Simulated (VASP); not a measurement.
# AlOs (Pm-3m) in VASP: single point with PBEsol

Aim: the single point of AlOs with PBEsol.

Everything below comes from runs of VASP 6.6.1. Logs are shortened: lines on timing, memory, paths and dates and some standing lists are left out, and cuts for length are marked.

**1. The cell of the first run**

The structure is cubic, space group Pm-3m (No. 221). Conventional cell: a = 2.998 Å, b = 2.998 Å, c = 2.998 Å, α = 90.00°, β = 90.00°, γ = 90.00°. Within 3.4 Å of Al (site symmetry m-3m) lie 8 Os at 2.60 Å and 6 Al at 3.00 Å. Os (site symmetry m-3m) has 8 Al at 2.60 Å and 6 Os at 3.00 Å within 3.4 Å.

**2. Single point, PBEsol**

POSCAR reads:

```
AlOs
1.0
    2.9979120000      0.0000000000      0.0000000000
    0.0000000000      2.9979120000      0.0000000000
    0.0000000000      0.0000000000      2.9979120000
Al Os
1 1
Direct
    0.0000000000      0.0000000000      0.0000000000
    0.5000000000      0.5000000000      0.5000000000
```

INCAR.step1 reads:

```
ALGO     = Normal         # electronic algorithm
EDIFF    = 1E-6           # SCF threshold, eV
ENCUT    = 520            # plane-wave cutoff, eV
GGA      = PS             # functional
GGA_COMPAT= F            
ISIF     = 2              # what is computed and relaxed
ISMEAR   = 1              # smearing method
LASPH    = T              # aspherical terms in the spheres
LCHARG   = T              # write CHGCAR
LMAXMIX  = 4              # l up to which the mixer works
LORBIT   = 11             # projections on sites
LREAL    = F              # projectors in reciprocal space
LWAVE    = F              # write WAVECAR
NBANDS   = 12             # bands
NEDOS    = 2001           # points of the DOS
NELM     = 120            # most SCF steps
PREC     = Accurate       # precision mode
SIGMA    = 0.05           # smearing width, eV
```

KPOINTS.step1 reads:

```
k-points
0
Gamma
  9 9 9
```

INCAR.step2 reads:

```
ALGO     = Normal         # electronic algorithm
EDIFF    = 1E-6           # SCF threshold, eV
ENCUT    = 520            # plane-wave cutoff, eV
GGA      = PS             # functional
GGA_COMPAT= F            
ICHARG   = 11             # starting density
ISIF     = 2              # what is computed and relaxed
ISMEAR   = -5             # smearing method
LASPH    = T              # aspherical terms in the spheres
LCHARG   = F              # write CHGCAR
LMAXMIX  = 4              # l up to which the mixer works
LORBIT   = 10             # projections on sites
LREAL    = F              # projectors in reciprocal space
LWAVE    = F              # write WAVECAR
NBANDS   = 12             # bands
NEDOS    = 2001           # points of the DOS
NELM     = 120            # most SCF steps
PREC     = Accurate       # precision mode
SIGMA    = 0.05           # smearing width, eV
```

KPOINTS.step2 reads:

```
k-points
0
Gamma
  14 14 14
```

Potentials or basis: VASP PAW PBE potentials, release 64 (Al, Os).

Launch:

```sh
> cat potpaw_PBE.64/Al/POTCAR potpaw_PBE.64/Os/POTCAR > POTCAR
> cp INCAR.step1 INCAR
> cp KPOINTS.step1 KPOINTS
> mpirun -np 1 vasp_std > vasp.out
> cp INCAR.step2 INCAR
> cp KPOINTS.step2 KPOINTS
> mpirun -np 1 vasp_std > vasp.out
```

OUTCAR:

```text
EDIFF = 1E-6
   ENCUT = 520
   GGA = PS
   ICHARG = 11
   ISIF = 2
   ISMEAR = -5
   LASPH = T
   LORBIT = 10
   LREAL = F
   NELM = 120
   PREC = Accurate

 ion  position               nearest neighbor table
   1  0.000  0.000  0.000-   2 2.60   2 2.60   2 2.60   2 2.60   2 2.60   2 2.60   2 2.60   2 2.60

   2  0.500  0.500  0.500-   1 2.60   1 2.60   1 2.60   1 2.60   1 2.60   1 2.60   1 2.60   1 2.60

  LATTYP: Found a simple cubic cell.
 ALAT       =     2.9979120000

  Lattice vectors:

 A1 = (   2.9979120000,   0.0000000000,   0.0000000000)
 A2 = (   0.0000000000,   2.9979120000,   0.0000000000)
 A3 = (   0.0000000000,   0.0000000000,   2.9979120000)

Analysis of symmetry for initial positions (statically):
=====================================================================
 Subroutine PRICEL returns:
 Original cell was already a primitive cell.

 Routine SETGRP: Setting up the symmetry group for a
 simple cubic supercell.

 Subroutine GETGRP returns: Found 48 space group operations
 (whereof 48 operations were pure point group operations)
 out of a pool of 48 trial point group operations.

The static configuration has the point symmetry O_h .

Analysis of symmetry for dynamics (positions and initial velocities):
=====================================================================
 Subroutine PRICEL returns:
 Original cell was already a primitive cell.

 Routine SETGRP: Setting up the symmetry group for a
 simple cubic supercell.

 Subroutine GETGRP returns: Found 48 space group operations
 (whereof 48 operations were pure point group operations)
 out of a pool of 48 trial point group operations.

The dynamic configuration has the point symmetry O_h .

 Subroutine INISYM returns: Found 48 space group operations
 (whereof 48 operations are pure point group operations),
 and found     1 'primitive' translations

----------------------------------------------------------------------------------------

                                     Primitive cell

  volume of cell :      26.9437

  direct lattice vectors                    reciprocal lattice vectors
     2.997912000  0.000000000  0.000000000     0.333565495  0.000000000  0.000000000
     0.000000000  2.997912000  0.000000000     0.000000000  0.333565495  0.000000000
     0.000000000  0.000000000  2.997912000     0.000000000  0.000000000  0.333565495

  length of vectors
     2.997912000  2.997912000  2.997912000     0.333565495  0.333565495  0.333565495

  position of ions in fractional coordinates (direct lattice)
     0.000000000  0.000000000  0.000000000
[... 99 lines left out ...]
     AMIX     =   0.40;   BMIX     =  1.00
     AMIX_MAG =   1.60;   BMIX_MAG =  1.00
  volume/ion in A,a.u.               =      13.47        90.91
  Fermi-wavevector in a.u.,A,eV,Ry     =   1.214470  2.295016 20.067746  1.474938
  Thomas-Fermi vector in A             =   2.349889
   LORBIT       =     10    0 simple, 1 ext, 2 COOP (PROOUT), +10 PAW based schemes
   GGA     = PS    functional components
   LHFCALC =     F    Hartree Fock is set to
   AEXX    =    0.0000 exact exchange contribution
   IVDW    =     0    specifies the selected vdW correction
   LEPSILON=     F    determine dielectric tensor
   LRPA    =     F    only Hartree local field effects (RPA)
 non-spin polarized calculation
 Fermi weights with tetrahedron method with Bloechl corrections
  energy-cutoff  :      520.00
  volume of cell :       26.94
 maximum number of plane-waves:       740
 NGX is ok and might be reduce to    24

 number of electron      11.0000001 magnetization

 Free energy of the ion-electron system (eV)
  ---------------------------------------------------
  ext. energy  EPLUGINS =         0.00000000
  ---------------------------------------------------
  free energy    TOTEN  =       -17.08379045 eV

  energy without entropy =      -17.08379045  energy(sigma->0) =      -17.08379045

 E-fermi :   8.8541     XC(G=0): -12.7160

 val. band max:        8.9117995027   @ k =   0.5000   0.2143   0.2143
 cond. band min:       8.6693601874   @ k =   0.3571   0.3571   0.3571
 fundamental gap:     -0.2424393153
 Fermi energy:         8.8540594173

 k-point     1 :       0.0000    0.0000    0.0000
  band No.  band energies     occupation
      1      -2.0426      2.00000
      2       4.6937      2.00000
      3       4.6937      2.00000
      4       9.2888     -0.00068
      5       9.2888      0.00000
      6       9.2888      0.00000
      7      14.5094      0.00000
      8      14.5094      0.00000
      9      14.5094      0.00000
     10      20.4370      0.00000
     11      20.4370      0.00000
     12      22.0991      0.00000
[... 331 lines left out ...]
 k-point    24 :       0.3571    0.2143    0.0000
  band No.  band energies     occupation
      1       1.0706      2.00000
      2       4.1876      2.00000
      3       5.8542      2.00000
      4       6.9259      2.00000
      5       7.5370      2.00000
      6       8.6033      2.03593
      7      11.7361      0.00000
      8      14.9871      0.00000
      9      17.6162      0.00000
     10      19.6489      0.00000
     11      21.4692      0.00000
     12      22.9930      0.00000

 [... further k-points ...]

------------------------ aborting loop because EDIFF is reached ----------------------------------------

  FORCE on cell =-STRESS in cart. coord.  units (eV):
  Direction    XX          YY          ZZ          XY          YZ          ZX
  --------------------------------------------------------------------------------------
  -------------------------------------------------------------------------------------
  Total        0.0688142      0.0688142      0.0688142      0.0000000      0.0000000     -0.0000000
  in kB        4.0919639      4.0919639      4.0919639      0.0000000      0.0000000     -0.0000000
  external PRESSURE =       4.0919639 kB  Pullay stress =       0.0000000 kB

 VOLUME and BASIS-vectors are now :
 -----------------------------------------------------------------------------
  energy-cutoff  :      520.00
  volume of cell :       26.94
      direct lattice vectors                 reciprocal lattice vectors
     2.997912000  0.000000000  0.000000000     0.333565495  0.000000000  0.000000000
     0.000000000  2.997912000  0.000000000     0.000000000  0.333565495  0.000000000
     0.000000000  0.000000000  2.997912000     0.000000000  0.000000000  0.333565495

 POSITION                                       TOTAL-FORCE (eV/Angst)
 -----------------------------------------------------------------------------------
      0.00000      0.00000      0.00000         0.000000      0.000000      0.000000
      1.49896      1.49896      1.49896         0.000000      0.000000      0.000000
 -----------------------------------------------------------------------------------
    total drift:                                0.000000     -0.000000     -0.000000

  FREE ENERGIE OF THE ION-ELECTRON SYSTEM (eV)
  ---------------------------------------------------
  free  energy   TOTEN  =       -17.0837904488 eV

  energy  without entropy=      -17.0837904488  energy(sigma->0) =      -17.08379045

 total charge

# of ion       s       p       d       tot
------------------------------------------
    1        0.377   0.438   0.000   0.814
    2        0.607   0.601   6.245   7.454
--------------------------------------------------
tot          0.984   1.039   6.245   8.268
```

It took 18 s on 1 thread of Intel Xeon 8259CL, shared host; peak memory 0.17 GiB.

Results:

```yaml
Valence_electrons_inside_the_program's_atomic_spheres: Al 0.81; Os 7.45
```

Levels at points of the mesh, in eV from the Fermi level:
```tsv
k point	band 2	band 3	band 4	band 5	band 6	band 7	band 8	band 9	band 10	band 11
(0.00, 0.00, 0.00)	-4.16	-4.16	0.43	0.43	0.43	5.66	5.66	5.66	11.58	11.58
(0.50, 0.00, 0.00)	-5.89	-3.26	-1.81	-1.81	0.77	2.61	7.12	10.57	10.57	12.87
(0.50, 0.50, 0.00)	-4.08	-1.82	-1.82	-1.28	-1.28	2.20	4.45	7.34	10.29	14.04
(0.50, 0.50, 0.50)	-5.21	-5.21	2.29	2.33	2.33	3.54	3.54	3.54	8.62	9.85
```

Caveat: the PAW data sets were made with another functional, which shifts forces and pressure a little; spin-orbit coupling is left out, which moves the levels of the heavy elements.
